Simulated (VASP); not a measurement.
# InRh (Pm-3m) in VASP: notebook

The runs below take InRh through single point, with r2SCAN.

Everything below comes from runs of VASP 6.6.1. Logs are shortened: lines on timing, memory, paths and dates and some standing lists are left out, and cuts for length are marked.

## (1) The cell of the first run

The structure is cubic, space group Pm-3m (No. 221). Conventional cell: a = 3.139 Å, b = 3.139 Å, c = 3.139 Å, α = 90.00°, β = 90.00°, γ = 90.00°. In (site symmetry m-3m) has 8 Rh at 2.72 Å and 6 In at 3.14 Å within 3.6 Å. Rh (site symmetry m-3m) has 8 In at 2.72 Å and 6 Rh at 3.14 Å within 3.6 Å.

## (2) Single point, r2SCAN (15.46 Å³/atom)

The input, POSCAR:

```
InRh
1.0
    3.1388389403      0.0000000000      0.0000000000
    0.0000000000      3.1388389403      0.0000000000
    0.0000000000      0.0000000000      3.1388389403
In Rh
1 1
Direct
    0.5000000000      0.5000000000      0.5000000000
    0.0000000000      0.0000000000      0.0000000000
```

The input, INCAR.step1:

```
SYSTEM = InRh
PREC = Accurate
ENCUT = 680
ISMEAR = 0
SIGMA = 0.1
LREAL = .FALSE.
LASPH = .TRUE.
NELM = 120
NBANDS = 22
GGA = PE
ALGO = Normal
EDIFF = 1E-5
LWAVE = .TRUE.
LCHARG = .FALSE.
GGA_COMPAT = .FALSE.
```

The input, INCAR.step2:

```
SYSTEM = InRh
PREC = Accurate
ENCUT = 680
EDIFF = 1E-6
ISMEAR = 0
SIGMA = 0.1
LREAL = .FALSE.
LASPH = .TRUE.
NELM = 120
ALGO = Normal
ISIF = 2
LWAVE = .FALSE.
LCHARG = .FALSE.
METAGGA = R2SCAN
LMIXTAU = .TRUE.
NBANDS = 22
ISTART = 1
GGA_COMPAT = .FALSE.
```

The input, KPOINTS:

```
Automatic mesh
0
G
  14 14 14
  0 0 0
```

Potentials or basis: VASP PAW PBE potentials, release 64 (In_d, Rh_sv_GW).

Run with:

```sh
cat potpaw_PBE.64/In_d/POTCAR potpaw_PBE.64/Rh_sv_GW/POTCAR > POTCAR
cp INCAR.step1 INCAR
mpirun -np 1 vasp_std > vasp.out
cp INCAR.step2 INCAR
mpirun -np 1 vasp_std > vasp.out
```

OUTCAR:

```text
SYSTEM = InRh
   PREC = Accurate
   ENCUT = 680
   EDIFF = 1E-6
   ISMEAR = 0
   LREAL = .FALSE.
   LASPH = .TRUE.
   NELM = 120
   ISIF = 2
   METAGGA = R2SCAN
   ISTART = 1

 ion  position               nearest neighbor table
   1  0.500  0.500  0.500-   2 2.72   2 2.72   2 2.72   2 2.72   2 2.72   2 2.72   2 2.72   2 2.72

   2  0.000  0.000  0.000-   1 2.72   1 2.72   1 2.72   1 2.72   1 2.72   1 2.72   1 2.72   1 2.72

  LATTYP: Found a simple cubic cell.
 ALAT       =     3.1388389403

  Lattice vectors:

 A1 = (   3.1388389403,   0.0000000000,   0.0000000000)
 A2 = (   0.0000000000,   3.1388389403,   0.0000000000)
 A3 = (   0.0000000000,   0.0000000000,   3.1388389403)

Analysis of symmetry for initial positions (statically):
=====================================================================
 Subroutine PRICEL returns:
 Original cell was already a primitive cell.

 Routine SETGRP: Setting up the symmetry group for a
 simple cubic supercell.

 Subroutine GETGRP returns: Found 48 space group operations
 (whereof 48 operations were pure point group operations)
 out of a pool of 48 trial point group operations.

The static configuration has the point symmetry O_h .

Analysis of symmetry for dynamics (positions and initial velocities):
=====================================================================
 Subroutine PRICEL returns:
 Original cell was already a primitive cell.

 Routine SETGRP: Setting up the symmetry group for a
 simple cubic supercell.

 Subroutine GETGRP returns: Found 48 space group operations
 (whereof 48 operations were pure point group operations)
 out of a pool of 48 trial point group operations.

The dynamic configuration has the point symmetry O_h .

 Subroutine INISYM returns: Found 48 space group operations
 (whereof 48 operations are pure point group operations),
 and found     1 'primitive' translations

----------------------------------------------------------------------------------------

                                     Primitive cell

  volume of cell :      30.9248

  direct lattice vectors                    reciprocal lattice vectors
     3.138838940  0.000000000  0.000000000     0.318589140  0.000000000  0.000000000
     0.000000000  3.138838940  0.000000000     0.000000000  0.318589140  0.000000000
     0.000000000  0.000000000  3.138838940     0.000000000  0.000000000  0.318589140

  length of vectors
     3.138838940  3.138838940  3.138838940     0.318589140  0.318589140  0.318589140

  position of ions in fractional coordinates (direct lattice)
     0.500000000  0.500000000  0.500000000
     0.000000000  0.000000000  0.000000000

  ion indices of the primitive-cell ions
   primitive index   ion index
                 1           1
                 2           2

----------------------------------------------------------------------------------------

 KPOINTS: Automatic mesh

Automatic generation of k-mesh.
 Grid dimensions read from file:
 generate k-points for:   14   14   14

 Generating k-lattice:

  Cartesian coordinates                     Fractional coordinates (reciprocal lattice)
     0.022756367  0.000000000  0.000000000     0.071428571  0.000000000  0.000000000
     0.000000000  0.022756367  0.000000000     0.000000000  0.071428571  0.000000000
     0.000000000  0.000000000  0.022756367     0.000000000  0.000000000  0.071428571

  Length of vectors
     0.022756367  0.022756367  0.022756367

  Shift w.r.t. Gamma in fractional coordinates (k-lattice)
     0.000000000  0.000000000  0.000000000

 Subroutine IBZKPT returns following result:
 ===========================================

 Found    120 irreducible k-points:

 Following reciprocal coordinates:
            Coordinates               Weight
  0.000000  0.000000  0.000000      1.000000
  0.071429  0.000000  0.000000      6.000000
  0.142857  0.000000  0.000000      6.000000
  0.214286  0.000000  0.000000      6.000000
  0.285714  0.000000  0.000000      6.000000
  0.357143  0.000000  0.000000      6.000000
[... 16 lines left out ...]
  0.285714  0.214286  0.000000     24.000000
  0.357143  0.214286  0.000000     24.000000
 [... further k-points ...]
   k-points           NKPTS =    120   k-points in BZ     NKDIM =    120   number of bands    NBANDS=     22
   number of dos      NEDOS =    301   number of ions     NIONS =      2
   total plane-waves  NPLWV =  21952
   dimension x,y,z NGX =    28 NGY =   28 NGZ =   28
   dimension x,y,z NGXF=    56 NGYF=   56 NGZF=   56
   ions per type =               1   1
   NGX,Y,Z   is equivalent  to a cutoff of  14.83, 14.83, 14.83 a.u.
   NGXF,Y,Z  is equivalent  to a cutoff of  29.66, 29.66, 29.66 a.u.
 SYSTEM =  InRh
   PREC   = accura    normal or accurate (medium, high low for compatibility)
   ISTART =      1    job   : 0-new  1-cont  2-samecut
   ICHARG =      0    charge: 1-file 2-atom 10-const
   ISPIN  =      1    spin polarized calculation?
   LNONCOLLINEAR =      F non collinear calculations
   LSORBIT =      F    spin-orbit coupling
   LASPH  =      T    aspherical Exc in radial PAW
   ENCUT  =  680.0 eV  49.98 Ry    7.07 a.u.   6.67  6.67  6.67*2*pi/ulx,y,z
   NELM   =    120;   NELMIN=  2; NELMDL=  0     # of ELM steps
   EDIFF  = 0.1E-05   stopping-criterion for ELM
   LREAL  =      F    real-space projection
   EDIFFG = 0.1E-04   stopping-criterion for IOM
   NSW    =      0    number of steps for IOM
   IBRION =     -1    ionic relax: 0-MD 1-quasi-New 2-CG
   NFREE  =      0    steps in history (QN), initial steepest desc. (CG)
   ISIF   =      2    stress and relaxation
   ISYM   =      2    0-nonsym 1-usesym 2-fastsym
   POTIM  = 0.5000    time-step for ionic-motion
   TEBEG  =    0.0;   TEEND  =   0.0 temperature during run
   PSTRESS=    0.0 pullay stress
   NELECT =      30.0000    total number of electrons
   NUPDOWN=      -1.0000    fix difference up-down
   EMIN   =  10.00;   EMAX   =-10.00  energy-range for DOS
   EFERMI =   0.00;   METHOD = LEGACY
   ISMEAR =     0;   SIGMA  =   0.10  broadening in eV -4-tet -1-fermi 0-gaus
   EFERMI_NEDOS =   21; number of points for ismear=-14 and -15
   IALGO  =     38    algorithm
   IMIX   =      4    mixing-type and parameters
     AMIX     =   0.40;   BMIX     =  1.00
     AMIX_MAG =   1.60;   BMIX_MAG =  1.00
  volume/ion in A,a.u.               =      15.46       104.35
  Fermi-wavevector in a.u.,A,eV,Ry     =   1.620614  3.062516 35.734196  2.626389
  Thomas-Fermi vector in A             =   2.714524
   LORBIT       =      0    0 simple, 1 ext, 2 COOP (PROOUT), +10 PAW based schemes
   METAGGA = R2SCAN    functional components
   LHFCALC =     F    Hartree Fock is set to
   AEXX    =    0.0000 exact exchange contribution
   IVDW    =     0    specifies the selected vdW correction
   LEPSILON=     F    determine dielectric tensor
   LRPA    =     F    only Hartree local field effects (RPA)
 non-spin polarized calculation
 Gauss-broadening in eV      SIGMA  =   0.10
  energy-cutoff  :      680.00
  volume of cell :       30.92
 maximum number of plane-waves:      1265
 NGX is ok and might be reduce to    28
   NGX = 13   NGY = 13   NGZ = 13

 number of electron      30.0000016 magnetization

 Free energy of the ion-electron system (eV)
  ---------------------------------------------------
  ext. energy  EPLUGINS =         0.00000000
  ---------------------------------------------------
  free energy    TOTEN  =       -46.78331402 eV

  energy without entropy =      -46.77834665  energy(sigma->0) =      -46.78083034

 E-fermi :  12.0359     XC(G=0): -14.2839

 val. band max:       12.0299033327   @ k =   0.5000   0.2143   0.0000
 cond. band min:      12.0625553266   @ k =   0.5000   0.1429   0.0000
 fundamental gap:      0.0326519939
 Fermi energy:        12.0358989326

 k-point     1 :       0.0000    0.0000    0.0000
  band No.  band energies     occupation
      1     -68.6248      2.00000
      2     -35.7449      2.00000
      3     -35.7449      2.00000
      4     -35.7449      2.00000
      5      -3.7975      2.00000
      6      -3.7975      2.00000
[... 14 lines left out ...]
     21      24.5969      0.00000
     22      28.8126      0.00000

 k-point     2 :       0.0714    0.0000    0.0000
  band No.  band energies     occupation
      1     -68.6245      2.00000
      2     -35.7495      2.00000
      3     -35.7446      2.00000
      4     -35.7446      2.00000
      5      -3.7923      2.00000
      6      -3.7717      2.00000
[... 14 lines left out ...]
     21      25.2992      0.00000
     22      28.7693      0.00000

 k-point     3 :       0.1429    0.0000    0.0000
  band No.  band energies     occupation
      1     -68.6238      2.00000
      2     -35.7625      2.00000
      3     -35.7437      2.00000
      4     -35.7437      2.00000
      5      -3.7776      2.00000
      6      -3.6997      2.00000
[... 14 lines left out ...]
     21      27.0354      0.00000
     22      28.6684      0.00000

 k-point     4 :       0.2143    0.0000    0.0000
  band No.  band energies     occupation
      1     -68.6226      2.00000
      2     -35.7812      2.00000
      3     -35.7424      2.00000
      4     -35.7424      2.00000
      5      -3.7563      2.00000
      6      -3.5959      2.00000
[... 14 lines left out ...]
     21      28.5571      0.00000
     22      29.1049      0.00000

 k-point     5 :       0.2857    0.0000    0.0000
  band No.  band energies     occupation
      1     -68.6213      2.00000
      2     -35.8019      2.00000
      3     -35.7409      2.00000
      4     -35.7409      2.00000
      5      -3.7326      2.00000
      6      -3.4812      2.00000
[... 417 lines left out ...]
 k-point    22 :       0.2143    0.2143    0.0000
  band No.  band energies     occupation
      1     -68.6204      2.00000
      2     -35.7792      2.00000
      3     -35.7766      2.00000
      4     -35.7395      2.00000
      5      -3.6562      2.00000
      6      -3.4616      2.00000
[... 14 lines left out ...]
     21      27.1100      0.00000
     22      28.5847      0.00000

 k-point    23 :       0.2857    0.2143    0.0000
  band No.  band energies     occupation
      1     -68.6192      2.00000
      2     -35.7982      2.00000
      3     -35.7759      2.00000
      4     -35.7379      2.00000
      5      -3.6279      2.00000
      6      -3.3977      2.00000
[... 14 lines left out ...]
     21      26.8531      0.00000
     22      29.0080      0.00000

 k-point    24 :       0.3571    0.2143    0.0000
  band No.  band energies     occupation
      1     -68.6181      2.00000
      2     -35.8163      2.00000
      3     -35.7742      2.00000
      4     -35.7365      2.00000
      5      -3.6079      2.00000
      6      -3.4458      2.00000
[... 14 lines left out ...]
     21      26.5107      0.00000
     22      27.7563      0.00000

 [... further k-points ...]

------------------------ aborting loop because EDIFF is reached ----------------------------------------

  FORCE on cell =-STRESS in cart. coord.  units (eV):
  Direction    XX          YY          ZZ          XY          YZ          ZX
  --------------------------------------------------------------------------------------
  -------------------------------------------------------------------------------------
  Total        2.5548469      2.5548469      2.5548469      0.0000000     -0.0000000      0.0000000
  in kB      132.3635363    132.3635363    132.3635363      0.0000000     -0.0000000      0.0000000
  external PRESSURE =     132.3635363 kB  Pullay stress =       0.0000000 kB

 VOLUME and BASIS-vectors are now :
 -----------------------------------------------------------------------------
  energy-cutoff  :      680.00
  volume of cell :       30.92
      direct lattice vectors                 reciprocal lattice vectors
     3.138838940  0.000000000  0.000000000     0.318589140  0.000000000  0.000000000
     0.000000000  3.138838940  0.000000000     0.000000000  0.318589140  0.000000000
     0.000000000  0.000000000  3.138838940     0.000000000  0.000000000  0.318589140

 POSITION                                       TOTAL-FORCE (eV/Angst)
 -----------------------------------------------------------------------------------
      1.56942      1.56942      1.56942         0.000000      0.000000      0.000000
      0.00000      0.00000      0.00000         0.000000      0.000000      0.000000
 -----------------------------------------------------------------------------------
    total drift:                               -0.000000      0.000000      0.000000

  FREE ENERGIE OF THE ION-ELECTRON SYSTEM (eV)
  ---------------------------------------------------
  free  energy   TOTEN  =       -46.7833140219 eV

  energy  without entropy=      -46.7783466508  energy(sigma->0) =      -46.78083034
```

Wall time 3.9 min (1 thread of Intel Xeon Platinum 8375C at 2.90GHz (Ice Lake), shared host); peak memory 0.3 GiB.

What came out:

```yaml
Free_energy: -46.7833 eV
Pressure: 13.2 GPa
Band_gap_on_the_k_mesh: zero (bands 15 and 16 overlap by 2.23 eV)
```

Levels at points of the mesh, in eV from the Fermi level:
```csv
k point,band 11,band 12,band 13,band 14,band 15,band 16,band 17,band 18,band 19,band 20
"(0.00, 0.00, 0.00)",-3.88,-3.88,-1.49,-1.49,-1.49,5.02,5.02,5.02,12.52,12.52
"(0.50, 0.00, 0.00)",-6.88,-3.93,-3.06,-3.06,-1.63,0.04,10.60,11.96,11.96,12.52
"(0.50, 0.50, 0.00)",-3.42,-2.66,-2.66,-2.12,-2.12,-0.63,3.47,4.09,11.07,12.24
"(0.50, 0.50, 0.50)",-5.45,-5.45,-0.56,-0.56,0.89,4.53,4.53,4.53,6.19,6.19
```

Caveat: the cell stands under pressure; the PAW data sets were made with another functional, which shifts forces and pressure a little; spin-orbit coupling is left out, which moves the levels of the heavy elements.

[end of part 1 of 2]

The gap in the log of VASP goes by the Fermi energy; the results here count the filled bands.